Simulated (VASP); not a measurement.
# In2Au in VASP: a series of runs, part 2 of 2

VASP 6.6.1. The steps go on from the part before.

## Step 3: Single point, r2SCAN (20.79 Å³/atom)

Contents of POSCAR:

```
In2Au
1.0
    0.0000000000      3.1477330132      3.1477330132
    3.1477330132      0.0000000000      3.1477330132
    3.1477330132      3.1477330132      0.0000000000
In Au
2 1
Direct
    0.2500000000      0.2500000000      0.2500000000
    0.7500000000      0.7500000000      0.7500000000
    0.0000000000      0.0000000000      0.0000000000
```

Contents of INCAR.step1:

```
SYSTEM = In2Au
PREC = Accurate ; ENCUT = 520
ISMEAR = 0 ; SIGMA = 0.1
LREAL = .False. ; LASPH = .True.
NELM = 60 ; NBANDS = 26
GGA = PE ; ALGO = Normal
EDIFF = 1E-4 ; LWAVE = .True.
LCHARG = .False.
```

Contents of INCAR.step2:

```
SYSTEM = In2Au
PREC = Accurate ; ENCUT = 520
EDIFF = 1E-6 ; ISMEAR = 0
SIGMA = 0.1 ; LREAL = .False.
LASPH = .True. ; NELM = 60
ALGO = Normal ; ISIF = 2
LWAVE = .False. ; LCHARG = .False.
METAGGA = R2SCAN ; LMIXTAU = .True.
NBANDS = 26 ; ISTART = 1
```

Contents of KPOINTS:

```
Automatic mesh
0
Gamma
  12 12 12
  0 0 0
```

Potentials or basis: VASP PAW PBE potentials, release 64 (In_d, Au).

The run is started by

```sh
$ cat potpaw_PBE.64/In_d/POTCAR potpaw_PBE.64/Au/POTCAR > POTCAR
$ cp INCAR.step1 INCAR
$ mpirun -np 1 vasp_std > vasp.out
$ cp INCAR.step2 INCAR
$ mpirun -np 1 vasp_std > vasp.out
```

OUTCAR:

```text
SYSTEM = In2Au
   PREC = Accurate
   ENCUT = 520
   EDIFF = 1E-6
   ISMEAR = 0
   LREAL = .False.
   LASPH = .True.
   NELM = 60
   ISIF = 2
   METAGGA = R2SCAN
   ISTART = 1

 ion  position               nearest neighbor table
   1  0.250  0.250  0.250-   3 2.73   3 2.73   3 2.73   3 2.73   2 3.15   2 3.15   2 3.15   2 3.15
                             2 3.15   2 3.15
   2  0.750  0.750  0.750-   3 2.73   3 2.73   3 2.73   3 2.73   1 3.15   1 3.15   1 3.15   1 3.15
                             1 3.15   1 3.15
   3  0.000  0.000  0.000-   2 2.73   2 2.73   2 2.73   1 2.73   2 2.73   1 2.73   1 2.73   1 2.73

  LATTYP: Found a face centered cubic cell.
 ALAT       =     6.2954660264

  Lattice vectors:

 A1 = (   0.0000000000,   3.1477330132,   3.1477330132)
 A2 = (   3.1477330132,   0.0000000000,   3.1477330132)
 A3 = (   3.1477330132,   3.1477330132,   0.0000000000)

Analysis of symmetry for initial positions (statically):
=====================================================================
 Subroutine PRICEL returns:
 Original cell was already a primitive cell.

 Routine SETGRP: Setting up the symmetry group for a
 face centered cubic supercell.

 Subroutine GETGRP returns: Found 48 space group operations
 (whereof 48 operations were pure point group operations)
 out of a pool of 48 trial point group operations.

The static configuration has the point symmetry O_h .

Analysis of symmetry for dynamics (positions and initial velocities):
=====================================================================
 Subroutine PRICEL returns:
 Original cell was already a primitive cell.

 Routine SETGRP: Setting up the symmetry group for a
 face centered cubic supercell.

 Subroutine GETGRP returns: Found 48 space group operations
 (whereof 48 operations were pure point group operations)
 out of a pool of 48 trial point group operations.

The dynamic configuration has the point symmetry O_h .

 Subroutine INISYM returns: Found 48 space group operations
 (whereof 48 operations are pure point group operations),
 and found     1 'primitive' translations

----------------------------------------------------------------------------------------

                                     Primitive cell

  volume of cell :      62.3769

  direct lattice vectors                    reciprocal lattice vectors
     0.000000000  3.147733013  3.147733013    -0.158844476  0.158844476  0.158844476
     3.147733013  0.000000000  3.147733013     0.158844476 -0.158844476  0.158844476
     3.147733013  3.147733013  0.000000000     0.158844476  0.158844476 -0.158844476

  length of vectors
     4.451566718  4.451566718  4.451566718     0.275126702  0.275126702  0.275126702

  position of ions in fractional coordinates (direct lattice)
     0.250000000  0.250000000  0.250000000
     0.750000000  0.750000000  0.750000000
     0.000000000  0.000000000  0.000000000

  ion indices of the primitive-cell ions
   primitive index   ion index
                 1           1
                 2           2
                 3           3

----------------------------------------------------------------------------------------

 KPOINTS: Automatic mesh

Automatic generation of k-mesh.
 Grid dimensions read from file:
 generate k-points for:   12   12   12

 Generating k-lattice:

  Cartesian coordinates                     Fractional coordinates (reciprocal lattice)
    -0.013237040  0.013237040  0.013237040     0.083333333  0.000000000  0.000000000
     0.013237040 -0.013237040  0.013237040     0.000000000  0.083333333  0.000000000
     0.013237040  0.013237040 -0.013237040     0.000000000  0.000000000  0.083333333

  Length of vectors
     0.022927225  0.022927225  0.022927225

  Shift w.r.t. Gamma in fractional coordinates (k-lattice)
     0.000000000  0.000000000  0.000000000

 Subroutine IBZKPT returns following result:
 ===========================================

 Found     72 irreducible k-points:

 Following reciprocal coordinates:
            Coordinates               Weight
  0.000000  0.000000  0.000000      1.000000
  0.083333  0.000000  0.000000      8.000000
  0.166667  0.000000  0.000000      8.000000
  0.250000  0.000000  0.000000      8.000000
  0.333333  0.000000  0.000000      8.000000
  0.416667  0.000000  0.000000      8.000000
[... 16 lines left out ...]
  0.500000  0.166667  0.000000     24.000000
 -0.416667  0.166667  0.000000     24.000000
 [... further k-points ...]
   k-points           NKPTS =     72   k-points in BZ     NKDIM =     72   number of bands    NBANDS=     26
   number of dos      NEDOS =    301   number of ions     NIONS =      3
   total plane-waves  NPLWV =  46656
   dimension x,y,z NGX =    36 NGY =   36 NGZ =   36
   dimension x,y,z NGXF=    72 NGYF=   72 NGZF=   72
   ions per type =               2   1
   NGX,Y,Z   is equivalent  to a cutoff of  13.44, 13.44, 13.44 a.u.
   NGXF,Y,Z  is equivalent  to a cutoff of  26.89, 26.89, 26.89 a.u.
 SYSTEM =  In2Au
   PREC   = accura    normal or accurate (medium, high low for compatibility)
   ISTART =      1    job   : 0-new  1-cont  2-samecut
   ICHARG =      0    charge: 1-file 2-atom 10-const
   ISPIN  =      1    spin polarized calculation?
   LNONCOLLINEAR =      F non collinear calculations
   LSORBIT =      F    spin-orbit coupling
   LASPH  =      T    aspherical Exc in radial PAW
   ENCUT  =  520.0 eV  38.22 Ry    6.18 a.u.   8.28  8.28  8.28*2*pi/ulx,y,z
   NELM   =     60;   NELMIN=  2; NELMDL=  0     # of ELM steps
   EDIFF  = 0.1E-05   stopping-criterion for ELM
   LREAL  =      F    real-space projection
   EDIFFG = 0.1E-04   stopping-criterion for IOM
   NSW    =      0    number of steps for IOM
   IBRION =     -1    ionic relax: 0-MD 1-quasi-New 2-CG
   NFREE  =      0    steps in history (QN), initial steepest desc. (CG)
   ISIF   =      2    stress and relaxation
   ISYM   =      2    0-nonsym 1-usesym 2-fastsym
   POTIM  = 0.5000    time-step for ionic-motion
   TEBEG  =    0.0;   TEEND  =   0.0 temperature during run
   PSTRESS=    0.0 pullay stress
   NELECT =      37.0000    total number of electrons
   NUPDOWN=      -1.0000    fix difference up-down
   EMIN   =  10.00;   EMAX   =-10.00  energy-range for DOS
   EFERMI =   0.00;   METHOD = LEGACY
   ISMEAR =     0;   SIGMA  =   0.10  broadening in eV -4-tet -1-fermi 0-gaus
   EFERMI_NEDOS =   21; number of points for ismear=-14 and -15
   IALGO  =     38    algorithm
   IMIX   =      4    mixing-type and parameters
     AMIX     =   0.40;   BMIX     =  1.00
     AMIX_MAG =   1.60;   BMIX_MAG =  1.00
  volume/ion in A,a.u.               =      20.79       140.31
  Fermi-wavevector in a.u.,A,eV,Ry     =   1.375522  2.599360 25.743047  1.892061
  Thomas-Fermi vector in A             =   2.500850
   LORBIT       =      0    0 simple, 1 ext, 2 COOP (PROOUT), +10 PAW based schemes
   METAGGA = R2SCAN    functional components
   LHFCALC =     F    Hartree Fock is set to
   AEXX    =    0.0000 exact exchange contribution
   IVDW    =     0    specifies the selected vdW correction
   LEPSILON=     F    determine dielectric tensor
   LRPA    =     F    only Hartree local field effects (RPA)
 non-spin polarized calculation
 Gauss-broadening in eV      SIGMA  =   0.10
  energy-cutoff  :      520.00
  volume of cell :       62.38
 maximum number of plane-waves:      1700
 NGX is ok and might be reduce to    36
   NGX = 17   NGY = 17   NGZ = 17

 number of electron      37.0000003 magnetization

 Free energy of the ion-electron system (eV)
  ---------------------------------------------------
  ext. energy  EPLUGINS =         0.00000000
  ---------------------------------------------------
  free energy    TOTEN  =       -96.36430207 eV

  energy without entropy =      -96.35980623  energy(sigma->0) =      -96.36205415

 E-fermi :   9.4937     XC(G=0): -12.1857

 val. band max:        9.4672260340   @ k =  -0.4167   0.1667   0.0000
 cond. band min:       9.5374515462   @ k =   0.5000   0.1667   0.0833
 fundamental gap:      0.0702255123
 Fermi energy:         9.4936620873

 k-point     1 :       0.0000    0.0000    0.0000
  band No.  band energies     occupation
      1      -6.4074      2.00000
      2      -6.4074      2.00000
      3      -6.1951      2.00000
      4      -6.1951      2.00000
      5      -6.1951      2.00000
      6      -5.8153      2.00000
[... 685 lines left out ...]
     25      18.5739      0.00000
     26      18.7125      0.00000

 [... further k-points ...]

------------------------ aborting loop because EDIFF is reached ----------------------------------------

  FORCE on cell =-STRESS in cart. coord.  units (eV):
  Direction    XX          YY          ZZ          XY          YZ          ZX
  --------------------------------------------------------------------------------------
  -------------------------------------------------------------------------------------
  Total        5.2000910      5.2000910      5.2000910     -0.0000000     -0.0000000      0.0000000
  in kB      133.5665982    133.5665982    133.5665982     -0.0000000     -0.0000000      0.0000000
  external PRESSURE =     133.5665982 kB  Pullay stress =       0.0000000 kB

 VOLUME and BASIS-vectors are now :
 -----------------------------------------------------------------------------
  energy-cutoff  :      520.00
  volume of cell :       62.38
      direct lattice vectors                 reciprocal lattice vectors
     0.000000000  3.147733013  3.147733013    -0.158844476  0.158844476  0.158844476
     3.147733013  0.000000000  3.147733013     0.158844476 -0.158844476  0.158844476
     3.147733013  3.147733013  0.000000000     0.158844476  0.158844476 -0.158844476

 POSITION                                       TOTAL-FORCE (eV/Angst)
 -----------------------------------------------------------------------------------
      1.57387      1.57387      1.57387         0.000000     -0.000000     -0.000000
      4.72160      4.72160      4.72160        -0.000000      0.000000      0.000000
      0.00000      0.00000      0.00000         0.000000     -0.000000      0.000000
 -----------------------------------------------------------------------------------
    total drift:                                0.000000      0.000000      0.000000

  FREE ENERGIE OF THE ION-ELECTRON SYSTEM (eV)
  ---------------------------------------------------
  free  energy   TOTEN  =       -96.3643020700 eV

  energy  without entropy=      -96.3598062251  energy(sigma->0) =      -96.36205415
```

It took 5.4 min on 1 thread of Intel Xeon Platinum 8259CL at 2.50GHz (Skylake/Cascade Lake), shared host; peak memory 0.28 GiB.

What came out:

```
Free energy            : -96.3643 eV
Pressure               : 13.4 GPa
Band gap on the k mesh : zero (an odd number of electrons rules out a gap without spin polarisation)
```

Levels at points of the mesh, in eV from the Fermi level:
| k point | band 16 | band 17 | band 18 | band 19 | band 20 | band 21 | band 22 | band 23 |
| --- | --- | --- | --- | --- | --- | --- | --- | --- |
| (0.00, 0.00, 0.00) | -5.62 | 1.15 | 3.43 | 3.43 | 3.43 | 3.97 | 3.97 | 3.97 |
| (0.50, 0.00, 0.00) | -5.63 | -5.43 | 0.72 | 0.72 | 2.50 | 3.18 | 4.02 | 4.02 |
| (0.50, 0.50, 0.00) | -5.69 | -4.94 | -2.47 | -2.47 | 0.21 | 2.59 | 10.30 | 10.30 |

Caveat: the cell stands under pressure; the PAW data sets were made with another functional, which shifts forces and pressure a little; spin-orbit coupling is left out, which moves the levels of the heavy elements.

The gap in the log of VASP goes by the Fermi energy; the results here count the filled bands.